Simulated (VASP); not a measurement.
# Sb2Ru: the band gap up a ladder of functionals, part 2 of 5

Which functional reproduces the measured band gap of Sb2Ru, and what does it cost? The start is a cell from a database of measured crystal structures.

VASP 6.6.1, plane waves and PAW; the level of theory is named at each step.

Still holding for the runs below: Spin-orbit coupling is off here; with elements this heavy it splits and shifts levels by tenths of an eV or more.

So far. Step 2 (Bands with LDA, k 3×2×4): There is no gap at this level; the bands overlap by 0.06 eV.

## 3. Bands with PBEsol, k 3×2×4

This step: PBEsol; plane waves and PAW (Sb, Ru_pv) (VASP 6.6.1).

PBEsol restores the gradient expansion of exchange and is tuned for the cells of solids.

Contents of INCAR:

```
SYSTEM = Sb2Ru
PREC = Accurate
ENCUT = 400
EDIFF = 1E-06
NELM = 100
ISMEAR = 0
SIGMA = 0.02
LREAL = .FALSE.
ALGO = Normal
GGA = PS
NBANDS = 40
LASPH = .TRUE.
LORBIT = 11
LWAVE = .FALSE.
LCHARG = .FALSE.
KPAR = 2
NCORE = 4
```

Contents of POSCAR:

```
Sb2Ru
1.0
    5.9514000000      0.0000000000      0.0000000000
    0.0000000000      6.6743000000      0.0000000000
    0.0000000000      0.0000000000      3.1790000000
Sb Ru
4 2
Direct
    0.1812000000      0.3590000000      0.0000000000
    0.8188000000      0.6410000000      0.0000000000
    0.6812000000      0.1410000000      0.5000000000
    0.3188000000      0.8590000000      0.5000000000
    0.0000000000      0.0000000000      0.0000000000
    0.5000000000      0.5000000000      0.5000000000
```

Contents of KPOINTS:

```
Automatic mesh
0
Gamma
3 2 4
0 0 0
```

Contents of KPOINTS_OPT:

```
Line mode
16
Line-mode
Reciprocal
  0.00000000   0.00000000   0.00000000 GAMMA
  0.00000000   0.00000000   0.50000000 X

  0.00000000   0.00000000   0.50000000 X
  0.50000000   0.00000000   0.50000000 S

  0.50000000   0.00000000   0.50000000 S
  0.50000000   0.00000000   0.00000000 Y

  0.50000000   0.00000000   0.00000000 Y
  0.00000000   0.00000000   0.00000000 GAMMA

  0.00000000   0.00000000   0.00000000 GAMMA
  0.00000000   0.50000000   0.00000000 Z

  0.00000000   0.50000000   0.00000000 Z
  0.00000000   0.50000000   0.50000000 U

  0.00000000   0.50000000   0.50000000 U
  0.50000000   0.50000000   0.50000000 R

  0.50000000   0.50000000   0.50000000 R
  0.50000000   0.50000000   0.00000000 T

  0.50000000   0.50000000   0.00000000 T
  0.00000000   0.50000000   0.00000000 Z

  0.50000000   0.00000000   0.00000000 Y
  0.50000000   0.50000000   0.00000000 T

  0.00000000   0.50000000   0.50000000 U
  0.00000000   0.00000000   0.50000000 X

  0.50000000   0.00000000   0.50000000 S
  0.50000000   0.50000000   0.50000000 R
```

PAW data sets: Sb and Ru_pv (PBE family, release 64).

The run is started by

```
mpirun -np 8 vasp_std
```

What it wrote:

```text
[banner, memory and clock lines left out]
running    8 mpi-ranks, on    1 nodes
 distrk:  each k-point on    4 cores,    2 groups
 distr:  one band on    4 cores,    1 groups

 POSCAR found type information on POSCAR SbRu
 POSCAR found :  2 types and       6 ions
 [... a notice as in an earlier step ...]

 LDA part: xc-table for (Slater+PW92), standard interpolation
 POSCAR, INCAR and KPOINTS ok, starting setup
 FFT: planning ... GRIDC
 FFT: planning ... GRID_SOFT
 FFT: planning ... GRID
 WAVECAR not read
 entering main loop
       N       E                     dE             d eps       ncg     rms          rms(c)
DAV:   1     0.300982140170E+03    0.30098E+03   -0.19582E+04  1112   0.865E+02
DAV:   2    -0.272649474134E+02   -0.32825E+03   -0.31105E+03  1104   0.254E+02
DAV:   3    -0.408729948170E+02   -0.13608E+02   -0.13310E+02  1136   0.515E+01
DAV:   4    -0.410729028720E+02   -0.19991E+00   -0.19969E+00  1144   0.670E+00
DAV:   5    -0.410781641234E+02   -0.52613E-02   -0.52609E-02  1264   0.110E+00    0.146E+01
DAV:   6    -0.403965729611E+02    0.68159E+00   -0.18367E+00  1096   0.965E+00    0.501E+00
DAV:   7    -0.401989130411E+02    0.19766E+00   -0.58269E-01  1064   0.622E+00    0.500E+00
DAV:   8    -0.400498032222E+02    0.14911E+00   -0.36244E-01  1080   0.429E+00    0.467E-01
DAV:   9    -0.400498323490E+02   -0.29127E-04   -0.16826E-02  1232   0.564E-01    0.298E-01
DAV:  10    -0.400494468438E+02    0.38551E-03   -0.12318E-03  1200   0.192E-01    0.106E-01
DAV:  11    -0.400494415676E+02    0.52763E-05   -0.11066E-04  1096   0.576E-02    0.281E-02
DAV:  12    -0.400494359828E+02    0.55848E-05   -0.17004E-05  1096   0.219E-02    0.695E-03
DAV:  13    -0.400494358003E+02    0.18242E-06   -0.16460E-06   824   0.545E-03
   1 F= -.40049436E+02 E0= -.40049436E+02  d E =-.165116E-11
 Start KPOINTS_OPT (optional k-point list driver)
k-point batch [1-12\192]
       N       E                     dE             ncg
DAV:   1     0.179992290650E+04   -0.46614E+04     1080
DAV:   2    -0.223888914476E+04   -0.40388E+04     1080
DAV:   3    -0.240133557127E+04   -0.16245E+03     1136
DAV:   4    -0.240390784646E+04   -0.25723E+01     1208
DAV:   5    -0.240397717184E+04   -0.69325E-01     1288
DAV:   6    -0.240398114345E+04   -0.39716E-02     1376
DAV:   7    -0.240398118428E+04   -0.40826E-04     1264
DAV:   8    -0.240398118451E+04   -0.23305E-06      760
[...]
k-point batch [181-192\192]
       N       E                     dE             ncg
DAV:   1     0.139783431572E+04   -0.17649E+05     1152
DAV:   2    -0.221719093877E+04   -0.36150E+04     1072
DAV:   3    -0.237258053898E+04   -0.15539E+03     1176
DAV:   4    -0.237491808215E+04   -0.23375E+01     1088
DAV:   5    -0.237498919660E+04   -0.71114E-01     1360
DAV:   6    -0.237499289270E+04   -0.36961E-02     1208
DAV:   7    -0.237499292291E+04   -0.30203E-04     1280
DAV:   8    -0.237499292317E+04   -0.25957E-06      712
```

It took 54 s on 8 MPI ranks of AMD EPYC 7R43, shared host; peak memory 1.1 GiB; 7.1 min of CPU time.

OUTCAR, selected parts (step 3):

```text
 Found     12 irreducible k-points:

   NELECT =      48.0000    total number of electrons

 E-fermi :   9.4288

 k-point     1 :       0.0000    0.0000    0.0000
  band No.  band energies     occupation
    ...
     20       7.7384      2.00000
     21       8.2993      2.00000
     22       8.7578      2.00000
     23       8.7848      2.00000
     24       8.8135      2.00000
     25      11.2153      0.00000
     26      11.9354      0.00000
     27      13.0526      0.00000
     28      13.5020      0.00000
     29      14.1603      0.00000
    ...

 k-point     2 :       0.3333    0.0000    0.0000
  band No.  band energies     occupation
    ...
     20       7.8008      2.00000
     21       8.6177      2.00000
     22       8.7293      2.00000
     23       8.7597      2.00000
     24       8.9362      2.00000
     25      11.7437      0.00000
     26      12.3170      0.00000
     27      12.8180      0.00000
     28      13.2794      0.00000
     29      14.2622      0.00000
    ...

  Total       -0.8906907     -0.8665334      0.5092427      0.0000000      0.0000000      0.0000000
  in kB      -11.3011363    -10.9946273      6.4613018      0.0000000      0.0000000      0.0000000
  external PRESSURE =      -5.2781539 kB  Pullay stress =       0.0000000 kB

 POSITION                                       TOTAL-FORCE (eV/Angst)
 -----------------------------------------------------------------------------------
      1.07839      2.39607      0.00000         0.050746     -0.167720      0.000000
      4.87301      4.27823      0.00000        -0.050746      0.167720     -0.000000
      4.05409      0.94108      1.58950         0.050746      0.167720      0.000000
      1.89731      5.73322      1.58950        -0.050746     -0.167720     -0.000000
      0.00000      0.00000      0.00000         0.000000      0.000000      0.000000
      2.97570      3.33715      1.58950         0.000000      0.000000      0.000000
 -----------------------------------------------------------------------------------
    total drift:                               -0.000000      0.000000     -0.000000

  FREE ENERGIE OF THE ION-ELECTRON SYSTEM (eV)
  ---------------------------------------------------
  free  energy   TOTEN  =       -40.0494358003 eV

  energy  without entropy=      -40.0494358003  energy(sigma->0) =      -40.04943580

 total charge
# of ion       s       p       d       tot
------------------------------------------
    1        1.143   1.243   0.071   2.456
    2        1.143   1.243   0.071   2.456
    3        1.143   1.243   0.071   2.456
    4        1.143   1.243   0.071   2.456
    5        0.308   6.257   6.146  12.711
    6        0.308   6.257   6.146  12.711
--------------------------------------------------
tot          5.187  17.485  12.576  35.248

[... 9 parts as in an earlier step ...]

[... 5 further parts left out ...]
```

The PAW data sets were made with PBE, which is usual practice but a small mismatch for other functionals.

Numbers from this step:

- free energy (TOTEN): -40.05 eV
- Fermi energy: 9.429 eV
- pressure: -0.5278 GPa

Electronic bands along the path, in eV, zero at the Fermi level; # counts the bands kept:

```tsv
point	#15	#16	#17	#18	#19	#20	#21	#22
Γ	-1.13	-0.67	-0.64	-0.62	1.79	2.51	3.62	4.07
0.47 of the way	-1.34	-1.05	-0.96	-0.85	0.13	1.31	1.80	2.63
X	-1.33	-1.33	-0.67	-0.67	0.62	0.62	2.00	2.00
0.53 of the way	-1.56	-1.56	-0.62	-0.62	0.79	0.79	1.94	1.94
S	-1.52	-1.52	-0.93	-0.93	1.01	1.01	1.96	1.96
0.53 of the way	-1.47	-1.47	-0.51	-0.51	1.73	1.73	2.31	2.31
Y	-0.75	-0.75	-0.70	-0.70	2.92	2.92	3.98	3.98
0.53 of the way	-0.77	-0.68	-0.65	-0.65	2.01	2.96	3.18	3.78
Γ	-1.13	-0.67	-0.64	-0.62	1.79	2.51	3.62	4.07
0.53 of the way	-0.69	-0.68	-0.66	-0.65	1.93	2.43	2.90	3.70
Z	-0.73	-0.73	-0.50	-0.50	2.44	2.44	2.88	2.88
0.53 of the way	-1.54	-1.54	-0.24	-0.24	0.74	0.74	2.41	2.41
U	-1.69	-1.69	-0.10	-0.10	0.55	0.55	0.98	0.98
0.47 of the way	-1.49	-1.49	-0.34	-0.34	0.61	0.61	1.87	1.87
R	-1.55	-1.55	0.12	0.12	0.64	0.64	2.42	2.42
0.47 of the way	-0.88	-0.88	-0.49	-0.49	0.69	0.69	1.93	1.93
T	-0.78	-0.78	-0.63	-0.63	1.41	1.41	4.29	4.29
0.47 of the way	-1.03	-1.03	-0.67	-0.67	1.84	1.84	4.05	4.05
Z	-0.73	-0.73	-0.50	-0.50	2.44	2.44	2.88	2.88
jump to Y	-0.75	-0.75	-0.70	-0.70	2.92	2.92	3.98	3.98
0.47 of the way	-1.03	-1.03	-0.67	-0.67	2.25	2.25	4.34	4.34
T	-0.78	-0.78	-0.63	-0.63	1.41	1.41	4.29	4.29
jump to U	-1.69	-1.69	-0.10	-0.10	0.55	0.55	0.98	0.98
0.47 of the way	-1.28	-1.28	-0.90	-0.90	0.60	0.60	1.56	1.56
X	-1.33	-1.33	-0.67	-0.67	0.62	0.62	2.00	2.00
jump to S	-1.52	-1.52	-0.93	-0.93	1.01	1.01	1.96	1.96
```

Of the projections kept (Sb, Ru), the largest for each band there; the rest of the weight can lie on other orbitals:

```tsv
point	#15	#16	#17	#18	#19	#20	#21	#22
Γ	Ru 0.83	Ru 0.93	Ru 0.99	Ru 0.99	Ru 0.82	Sb 0.91	Sb 0.95	Sb 0.95
X	Ru 0.71	Ru 0.71	Ru 0.81	Ru 0.81	Ru 0.88	Ru 0.88	Ru 0.70	Ru 0.70
S	Sb 0.78	Sb 0.78	Ru 0.87	Ru 0.87	Ru 0.91	Ru 0.91	Ru 0.76	Ru 0.76
Y	Sb 0.51	Sb 0.51	Ru 0.98	Ru 0.98	Sb 0.68	Sb 0.68	Sb 0.51	Sb 0.51
Γ	Ru 0.83	Ru 0.93	Ru 0.99	Ru 0.99	Ru 0.82	Sb 0.91	Sb 0.95	Sb 0.95
Z	Ru 0.97	Ru 0.97	Ru 0.74	Ru 0.74	Sb 0.56	Sb 0.56	Ru 0.52	Ru 0.52
```

Force by atom:

```tsv
atom	x (eV/Å)	y (eV/Å)	z (eV/Å)	size
Sb1	0.051	-0.168	0.000	0.175
Sb2	-0.051	0.168	0.000	0.175
Sb3	0.051	0.168	0.000	0.175
Sb4	-0.051	-0.168	0.000	0.175
Ru5	0.000	0.000	0.000	0.000
Ru6	0.000	0.000	0.000	0.000
```

There is no gap at this level; the bands overlap by 0.06 eV.

## 4. Bands with r2SCAN, k 3×2×4

This step: r2SCAN; plane waves and PAW (Sb, Ru_pv) (VASP 6.6.1).

r2SCAN adds the kinetic-energy density, costs more than a GGA and is run with LASPH.

Changes to INCAR since step 3:

```diff
@@ -9,5 +9,5 @@
 ALGO = Normal
-GGA = PS
+METAGGA = R2SCAN
+LASPH = .TRUE.
 NBANDS = 40
-LASPH = .TRUE.
 LORBIT = 11
```

POSCAR is that of step 3.

KPOINTS is that of step 3.

KPOINTS_OPT is that of step 3.

The run is started by

```
mpirun -np 8 vasp_std
```

What it wrote:

```text
[banner, memory and clock lines left out]
running    8 mpi-ranks, on    1 nodes
[...]
[... a notice as in an earlier step ...]

 LDA part: xc-table for (None), standard interpolation
 POSCAR, INCAR and KPOINTS ok, starting setup
[...]
entering main loop
       N       E                     dE             d eps       ncg     rms          rms(c)
DAV:   1     0.190506658644E+03    0.19051E+03   -0.20308E+04  1112   0.899E+02
DAV:   2    -0.152570226509E+03   -0.34308E+03   -0.32530E+03  1112   0.264E+02
DAV:   3    -0.166695189555E+03   -0.14125E+02   -0.13835E+02  1152   0.538E+01
DAV:   4    -0.166923212505E+03   -0.22802E+00   -0.22778E+00  1256   0.708E+00
[...]
DAV:  11    -0.155277550301E+03    0.22473E-04   -0.63313E-04  1104   0.140E-01    0.229E-02
DAV:  12    -0.155277542419E+03    0.78818E-05   -0.52823E-05  1136   0.313E-02    0.119E-02
DAV:  13    -0.155277541867E+03    0.55250E-06   -0.56360E-06  1208   0.109E-02
   1 F= -.15527754E+03 E0= -.15527754E+03  d E =-.295982E-11
 Start KPOINTS_OPT (optional k-point list driver)
k-point batch [1-12\192]
       N       E                     dE             ncg
DAV:   1     0.175316883144E+04   -0.47082E+04     1080
DAV:   2    -0.247215779091E+04   -0.42253E+04     1080
DAV:   3    -0.264148702484E+04   -0.16933E+03     1136
DAV:   4    -0.264441589174E+04   -0.29289E+01     1248
DAV:   5    -0.264448800642E+04   -0.72115E-01     1336
DAV:   6    -0.264449038590E+04   -0.23795E-02     1104
DAV:   7    -0.264449041741E+04   -0.31514E-04     1152
DAV:   8    -0.264449041861E+04   -0.11999E-05      752
DAV:   9    -0.264449041868E+04   -0.70648E-07      752
[...]
k-point batch [181-192\192]
       N       E                     dE             ncg
DAV:   1     0.135709259166E+04   -0.17689E+05     1144
DAV:   2    -0.245271071636E+04   -0.38098E+04     1080
DAV:   3    -0.261559285574E+04   -0.16288E+03     1184
DAV:   4    -0.261820994252E+04   -0.26171E+01     1136
DAV:   5    -0.261828852205E+04   -0.78580E-01     1424
DAV:   6    -0.261829346288E+04   -0.49408E-02     1192
DAV:   7    -0.261829350563E+04   -0.42750E-04     1352
DAV:   8    -0.261829350654E+04   -0.91233E-06      792
```

Wall time 3 min (8 MPI ranks); peak memory 1.1 GiB.

Parts of OUTCAR (step 4):

```text
  Total        1.1078873      1.6920418      3.0639458     -0.0000000      0.0000000      0.0000000
  in kB       14.0569399     21.4687266     38.8755252     -0.0000000      0.0000000      0.0000000
  external PRESSURE =      24.8003972 kB  Pullay stress =       0.0000000 kB

 POSITION                                       TOTAL-FORCE (eV/Angst)
 -----------------------------------------------------------------------------------
      1.07839      2.39607      0.00000         0.031188     -0.047606      0.000000
      4.87301      4.27823      0.00000        -0.031188      0.047606      0.000000
      4.05409      0.94108      1.58950         0.031188      0.047606     -0.000000
      1.89731      5.73322      1.58950        -0.031188     -0.047606      0.000000
      0.00000      0.00000      0.00000         0.000000      0.000000     -0.000000
      2.97570      3.33715      1.58950         0.000000      0.000000     -0.000000
 -----------------------------------------------------------------------------------
    total drift:                               -0.000000      0.000000     -0.000000

  FREE ENERGIE OF THE ION-ELECTRON SYSTEM (eV)
  ---------------------------------------------------
  free  energy   TOTEN  =      -155.2775418667 eV

  energy  without entropy=     -155.2775418667  energy(sigma->0) =     -155.27754187

[... 2 parts as in an earlier step ...]

[... 1 further part left out ...]
[key lines of the parts left out:]
E-fermi :   9.4192
```

At this level the cell is under a pressure of 2.5 GPa, so at these settings it is away from equilibrium.

The electronic bands at the labelled points (eV, zero at the valence-band top; v1 is the highest filled band, c1 the lowest empty one):

```tsv
point	v4	v3	v2	v1	c1	c2	c3	c4
Γ	-1.29	-0.84	-0.80	-0.76	1.93	2.59	3.78	4.24
0.47 of the way	-1.52	-1.16	-1.12	-0.93	0.19	1.43	1.94	2.75
X	-1.52	-1.52	-0.80	-0.80	0.70	0.70	2.18	2.18
0.53 of the way	-1.73	-1.73	-0.76	-0.76	0.89	0.89	2.08	2.08
S	-1.64	-1.64	-1.07	-1.07	1.12	1.12	2.08	2.08
0.53 of the way	-1.63	-1.63	-0.65	-0.65	1.83	1.83	2.48	2.48
Y	-0.90	-0.90	-0.88	-0.88	3.10	3.10	4.18	4.18
0.53 of the way	-0.88	-0.88	-0.84	-0.79	2.18	3.06	3.37	3.94
Γ	-1.29	-0.84	-0.80	-0.76	1.93	2.59	3.78	4.24
0.53 of the way	-0.88	-0.87	-0.79	-0.76	2.09	2.61	3.00	3.92
Z	-0.93	-0.93	-0.63	-0.63	2.61	2.61	3.05	3.05
0.53 of the way	-1.70	-1.70	-0.35	-0.35	0.79	0.79	2.59	2.59
U	-1.86	-1.86	-0.21	-0.21	0.65	0.65	1.10	1.10
0.47 of the way	-1.65	-1.65	-0.44	-0.44	0.72	0.72	2.00	2.00
R	-1.72	-1.72	0.00	0.00	0.76	0.76	2.61	2.61
0.47 of the way	-1.03	-1.03	-0.62	-0.62	0.83	0.83	2.06	2.06
T	-0.90	-0.90	-0.82	-0.82	1.56	1.56	4.54	4.54
0.47 of the way	-1.15	-1.15	-0.86	-0.86	1.99	1.99	4.21	4.21
Z	-0.93	-0.93	-0.63	-0.63	2.61	2.61	3.05	3.05
jump to Y	-0.90	-0.90	-0.88	-0.88	3.10	3.10	4.18	4.18
0.47 of the way	-1.15	-1.15	-0.86	-0.86	2.42	2.42	4.55	4.55
T	-0.90	-0.90	-0.82	-0.82	1.56	1.56	4.54	4.54
jump to U	-1.86	-1.86	-0.21	-0.21	0.65	0.65	1.10	1.10
0.47 of the way	-1.42	-1.42	-1.03	-1.03	0.69	0.69	1.69	1.69
X	-1.52	-1.52	-0.80	-0.80	0.70	0.70	2.18	2.18
jump to S	-1.64	-1.64	-1.07	-1.07	1.12	1.12	2.08	2.08
```

Of the projections kept (Sb, Ru), the largest for each band there; the rest of the weight can lie on other orbitals:

```tsv
point	v4	v3	v2	v1	c1	c2	c3	c4
Γ	Ru 0.83	Ru 0.99	Ru 0.99	Ru 0.93	Ru 0.82	Sb 0.91	Sb 0.96	Sb 0.95
X	Ru 0.72	Ru 0.72	Ru 0.80	Ru 0.80	Ru 0.88	Ru 0.88	Ru 0.71	Ru 0.71
S	Sb 0.78	Sb 0.78	Ru 0.86	Ru 0.86	Ru 0.92	Ru 0.92	Ru 0.76	Ru 0.76
Y	Ru 0.98	Ru 0.98	Sb 0.53	Sb 0.53	Sb 0.68	Sb 0.68	Sb 0.51	Sb 0.51
Γ	Ru 0.83	Ru 0.99	Ru 0.99	Ru 0.93	Ru 0.82	Sb 0.91	Sb 0.96	Sb 0.95
Z	Ru 0.97	Ru 0.97	Ru 0.73	Ru 0.73	Sb 0.58	Sb 0.58	Ru 0.54	Ru 0.54
```

The gap is 0.13 eV, indirect, from R to a point between the labelled ones. LDA gave none; this run took 2.8 times the core time.

[end of part 2 of 5]

[Lines on the potential files, build, host, timing and source positions are cut from VASP's logs without a mark.]

[Logs are printed without paths, hosts, clocks, repeated set-up lines and the standing remarks that a program may print on its own settings, such as how far it seeks lower states.]

[Hosts, paths, dates, database ids (printed as entryN), source tags and the programs' standing remarks are cut or masked in the printed files.]

[A measured line is paired with the nearest computed mode of its activity, which favours agreement.]

[In band tables of VASP the shares of atoms and orbitals are scaled to a sum of 1 inside the atoms' spheres.]
